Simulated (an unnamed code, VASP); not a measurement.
# SiO2 (P3_121) in two plane-wave programs

Aim: how closely do two programs agree when they are given the same cell, functional and k mesh? The cell is taken from a series of runs on this material, whose earlier steps may have relaxed, scaled, displaced or heated it; both programs get it as it stands.

Main program and level: unnamed code; plane waves, with VASP 6.6.1 beside it; PBE0 form with 20 % exact exchange.

**1. Starting point**

The structure is trigonal, space group P3_121 (No. 152). Conventional cell: a = 4.948 Å, b = 4.948 Å, c = 5.441 Å, α = 90.00°, β = 90.00°, γ = 120.00°. Si has 4 O at 1.62 Å nearest. O has 2 Si at 1.62 Å nearest. Farther neighbours and most contacts between anions are not listed.

**2. VASP: single point, PBE0 form with 20 % exact exchange**

A single point takes one fixed geometry, so differences don't come from the geometry; what else differs is listed under the comparison.

Lines of VASP's logs that name or quote its potential files are left out.

The run reads the wave functions of an earlier VASP run, which isn't shown here.

File INCAR:

```
SYSTEM = SiO2
PREC = Accurate
ENCUT = 520
EDIFF = 1E-06
NELM = 100
ISMEAR = 0
SIGMA = 0.01
LREAL = .FALSE.
ALGO = Normal
LHFCALC = .TRUE.
AEXX = 0.2
GGA = PE
LASPH = .TRUE.
NBANDS = 66
PRECFOCK = Fast
LORBIT = 11
LWAVE = .FALSE.
LCHARG = .FALSE.
ISIF = 2
```

File POSCAR:

```
SiO2
1.0
    4.9484137300      0.0000000000      0.0000000000
   -2.4742068700      4.2854520000      0.0000000000
    0.0000000000      0.0000000000     10.8826433400
Si O
6 12
Direct
    0.5297200000      0.5297200000      0.0000000000
    0.0000000000      0.4702800000      0.3333300000
    0.4702900000      0.0000000000      0.1666700000
    0.5297200000      0.5297200000      0.5000000000
    0.0000000000      0.4702800000      0.8333300000
    0.4702900000      0.0000000000      0.6666700000
    0.2670800000      0.4124900000      0.3926900000
    0.5875100000      0.8546000000      0.0593600000
    0.1454000000      0.7329200000      0.2260300000
    0.4124900000      0.2670800000      0.1073100000
    0.7329200000      0.1454100000      0.2739700000
    0.8546000000      0.5875100000      0.4406400000
    0.2670800000      0.4124900000      0.8926900000
    0.5875100000      0.8546000000      0.5593600000
    0.1454000000      0.7329200000      0.7260300000
    0.4124900000      0.2670800000      0.6073100000
    0.7329200000      0.1454100000      0.7739700000
    0.8546000000      0.5875100000      0.9406400000
```

File KPOINTS:

```
Automatic mesh
0
Gamma
2 2 1
0 0 0
```

The projector-augmented-wave data sets are Si and O (PBE family, release 64).

On the command line:

```
$ export OMP_NUM_THREADS=3
$ mpirun -np 1 vasp_std
```

Numbers of over 12 decimals in the logs are rounded to 6 here.

Output:

```text
[banner, memory and clock lines left out]
running    1 mpi-ranks, on    1 nodes
 distrk:  each k-point on    1 cores,    1 groups
 distr:  one band on    1 cores,    1 groups
 Offloading initialized ...    1 GPUs detected
 POSCAR found type information on POSCAR SiO
 POSCAR found :  2 types and      18 ions
|                                                                             |
|               ----> ADVICE to this user running VASP <----                  |
|                                                                             |
|     You have a (more or less) 'large supercell' and for larger cells it     |
|     might be more efficient to use real-space projection operators.         |
|     Therefore, try LREAL= Auto in the INCAR file.                           |
|     Mind: For very accurate calculation, you might also keep the            |
|     reciprocal projection scheme (i.e. LREAL=.FALSE.).                      |
|                                                                             |

 LDA part: xc-table for (Slater+PW92), standard interpolation
 found WAVECAR, reading the header
 POSCAR, INCAR and KPOINTS ok, starting setup
 FFT: planning ... GRIDC
 FFT: planning ... GRID_SOFT
 FFT: planning ... GRID
 reading WAVECAR
 the WAVECAR file was read successfully
 initial charge from wavefunction
 entering main loop
       N       E                     dE             d eps       ncg     rms          rms(c)
DAV:   1    -0.176232605646E+03   -0.17623E+03   -0.16208E+00   600   0.627E+00    0.604E+00
DAV:   2    -0.176247210226E+03   -0.14605E-01   -0.68693E-02   640   0.106E+00    0.442E+00
DAV:   3    -0.176241860659E+03    0.53496E-02   -0.59832E-03   640   0.293E-01    0.267E+00
DAV:   4    -0.176240731708E+03    0.11290E-02   -0.16948E-03   640   0.145E-01    0.152E+00
DAV:   5    -0.176240385471E+03    0.34624E-03   -0.21265E-04   632   0.680E-02    0.861E-01
DAV:   6    -0.176240272895E+03    0.11258E-03   -0.64988E-05   640   0.434E-02    0.490E-01
DAV:   7    -0.176240241149E+03    0.31746E-04   -0.18281E-05   640   0.238E-02    0.279E-01
DAV:   8    -0.176240232411E+03    0.87375E-05   -0.56096E-06   640   0.125E-02    0.159E-01
DAV:   9    -0.176240230509E+03    0.19017E-05   -0.18941E-06   456   0.723E-03    0.910E-02
DAV:  10    -0.176240230420E+03    0.89050E-07   -0.88711E-07   400   0.523E-03
   1 F= -.17624023E+03 E0= -.17624023E+03  d E =-.116697E-29
```

OUTCAR, selected parts (step 2):

```text
ion  position               nearest neighbor table
   1  0.530  0.530  0.000-  18 1.62   8 1.62  13 1.62  10 1.62   3 3.08   5 3.08   5 3.08   3 3.08

  LATTYP: Found a hexagonal cell.
 ALAT       =     4.9484137300
 C/A-ratio  =     2.1992185645

 Subroutine GETGRP returns: Found  1 space group operations
 (whereof  1 operations were pure point group operations)

The static configuration has the point symmetry C_1 .

 Found      4 irreducible k-points:

   k-points           NKPTS =      4   k-points in BZ     NKDIM =      4   number of bands    NBANDS=     66

   dimension x,y,z NGX =    40 NGY =   40 NGZ =   84
   dimension x,y,z NGXF=    80 NGYF=   80 NGZF=  168

   ENCUT  =  520.0 eV  38.22 Ry    6.18 a.u.   9.20  9.20 20.23*2*pi/ulx,y,z

   NELECT =      96.0000    total number of electrons

 k-points in reciprocal lattice and weights: Automatic mesh
   0.00000000  0.00000000  0.00000000       0.250
   0.50000000  0.00000000  0.00000000       0.250
   0.00000000  0.50000000  0.00000000       0.250
   0.50000000  0.50000000  0.00000000       0.250

  exchange ACFDT corr.  =         0.00000000  see jH, gK, PRB 81, 115126

 average (electrostatic) potential at core
       1 -83.4833       2 -83.4828       3 -83.4829       4 -83.4833       5 -83.4828
       6 -83.4829       7 -67.2525       8 -67.2526       9 -67.2525      10 -67.2523
      11 -67.2529      12 -67.2524      13 -67.2525      14 -67.2526      15 -67.2525
      16 -67.2523      17 -67.2529      18 -67.2524

 E-fermi :  -0.4259

 k-point     1 :       0.0000    0.0000    0.0000
  band No.  band energies     occupation
    ...
     44      -0.7835      2.00000
     45      -0.7833      2.00000
     46      -0.6960      2.00000
     47      -0.6959      2.00000
     48      -0.5625      2.00000
     49       7.4834      0.00000
     50       9.4911      0.00000
     51       9.4912      0.00000
     52      10.6352      0.00000
     53      10.9266      0.00000
    ...

 k-point     2 :       0.5000    0.0000    0.0000
  band No.  band energies     occupation
    ...
     44      -1.2599      2.00000
     45      -1.0772      2.00000
     46      -0.7401      2.00000
     47      -0.6594      2.00000
     48      -0.5056      2.00000
     49       9.8203      0.00000
     50      10.5205      0.00000
     51      10.5761      0.00000
     52      11.0192      0.00000
     53      11.2504      0.00000
    ...

 k-point     3 :       0.0000    0.5000    0.0000
  band No.  band energies     occupation
    ...
     44      -1.2596      2.00000
     45      -1.0772      2.00000
     46      -0.7403      2.00000
     47      -0.6594      2.00000
     48      -0.5055      2.00000
     49       9.8203      0.00000
     50      10.5205      0.00000
     51      10.5760      0.00000
     52      11.0193      0.00000
     53      11.2502      0.00000
    ...

  Total       -2.6212724     -2.6109418     -2.5077798      0.0087737      0.0022000      0.0025549
  in kB      -18.1980857    -18.1263661    -17.4101672      0.0609111      0.0152731      0.0177375
  external PRESSURE =     -17.9115397 kB  Pullay stress =       0.0000000 kB

  energy-cutoff  :      520.00
  volume of cell :      230.78
      direct lattice vectors                 reciprocal lattice vectors
     4.948413730  0.000000000  0.000000000     0.202084962  0.116673807 -0.000000000
    -2.474206870  4.285452000  0.000000000     0.000000000  0.233347614  0.000000000
     0.000000000  0.000000000 10.882643340     0.000000000 -0.000000000  0.091889440

 POSITION                                       TOTAL-FORCE (eV/Angst)
 -----------------------------------------------------------------------------------
      1.31064      2.27009      0.00000         0.015138      0.025552      0.000034
     -1.16357      2.01536      3.62751         0.014780     -0.025857      0.001310
      2.32719      0.00000      1.81381        -0.032643     -0.000685     -0.001038
      1.31064      2.27009      5.44132         0.015138      0.025552      0.000034
     -1.16357      2.01536      9.06883         0.014780     -0.025857      0.001310
      2.32719      0.00000      7.25513        -0.032643     -0.000685     -0.001038
      0.30104      1.76771      4.27351        -0.075634      0.150981      0.106027
      0.79279      3.66235      0.64599        -0.091258     -0.143568      0.104117
     -1.09390      3.14089      2.45980         0.170242     -0.007173      0.103449
      1.38036      1.14456      1.16782         0.168977      0.009608     -0.105824
      3.26702      0.62315      2.98152        -0.091203      0.142252     -0.103653
      2.77529      2.51775      4.79533        -0.078398     -0.151109     -0.104421
      0.30104      1.76771      9.71483        -0.075634      0.150981      0.106027
      0.79279      3.66235      6.08732        -0.091258     -0.143568      0.104117
     -1.09390      3.14089      7.90113         0.170242     -0.007173      0.103449
      1.38036      1.14456      6.60914         0.168977      0.009608     -0.105824
      3.26702      0.62315      8.42284        -0.091203      0.142252     -0.103653
      2.77529      2.51775     10.23665        -0.078398     -0.151109     -0.104421
 -----------------------------------------------------------------------------------
    total drift:                                0.000003     -0.000008      0.000002

  FREE ENERGIE OF THE ION-ELECTRON SYSTEM (eV)
  ---------------------------------------------------
  free  energy   TOTEN  =      -176.2402304204 eV

  energy  without entropy=     -176.2402304204  energy(sigma->0) =     -176.24023042

 total charge
# of ion       s       p       d       tot
------------------------------------------
    1        0.648   0.995   0.000   1.643
    2        0.648   0.995   0.000   1.643
    3        0.648   0.995   0.000   1.643
    4        0.648   0.995   0.000   1.643
    5        0.648   0.995   0.000   1.643
    6        0.648   0.995   0.000   1.643
    7        1.554   3.714   0.000   5.268
    8        1.554   3.714   0.000   5.268
    9        1.554   3.714   0.000   5.268
   10        1.554   3.714   0.000   5.268
   11        1.554   3.714   0.000   5.268
   12        1.554   3.714   0.000   5.268
   13        1.554   3.714   0.000   5.268
   14        1.554   3.714   0.000   5.268
   15        1.554   3.714   0.000   5.268
   16        1.554   3.714   0.000   5.268
   17        1.554   3.714   0.000   5.268
   18        1.554   3.714   0.000   5.268
--------------------------------------------------
tot         22.534  50.538   0.000  73.073

[... 1 further part left out ...]
```

The run ends at a pressure of -1.79 GPa, with forces up to 0.20 eV/Å.

(Continued in part 2 of 2.)

[Lines on the potential files, build, host, timing and source positions are cut from VASP's logs without a mark.]

[Logs are printed without paths, hosts, clocks, repeated set-up lines and the standing remarks that a program may print on its own settings, such as how far it seeks lower states.]

[Hosts, paths, dates, database ids (printed as entryN), source tags and the programs' standing remarks are cut or masked in the printed files.]

[VASP runs that did not converge can be left out without a line of their own.]
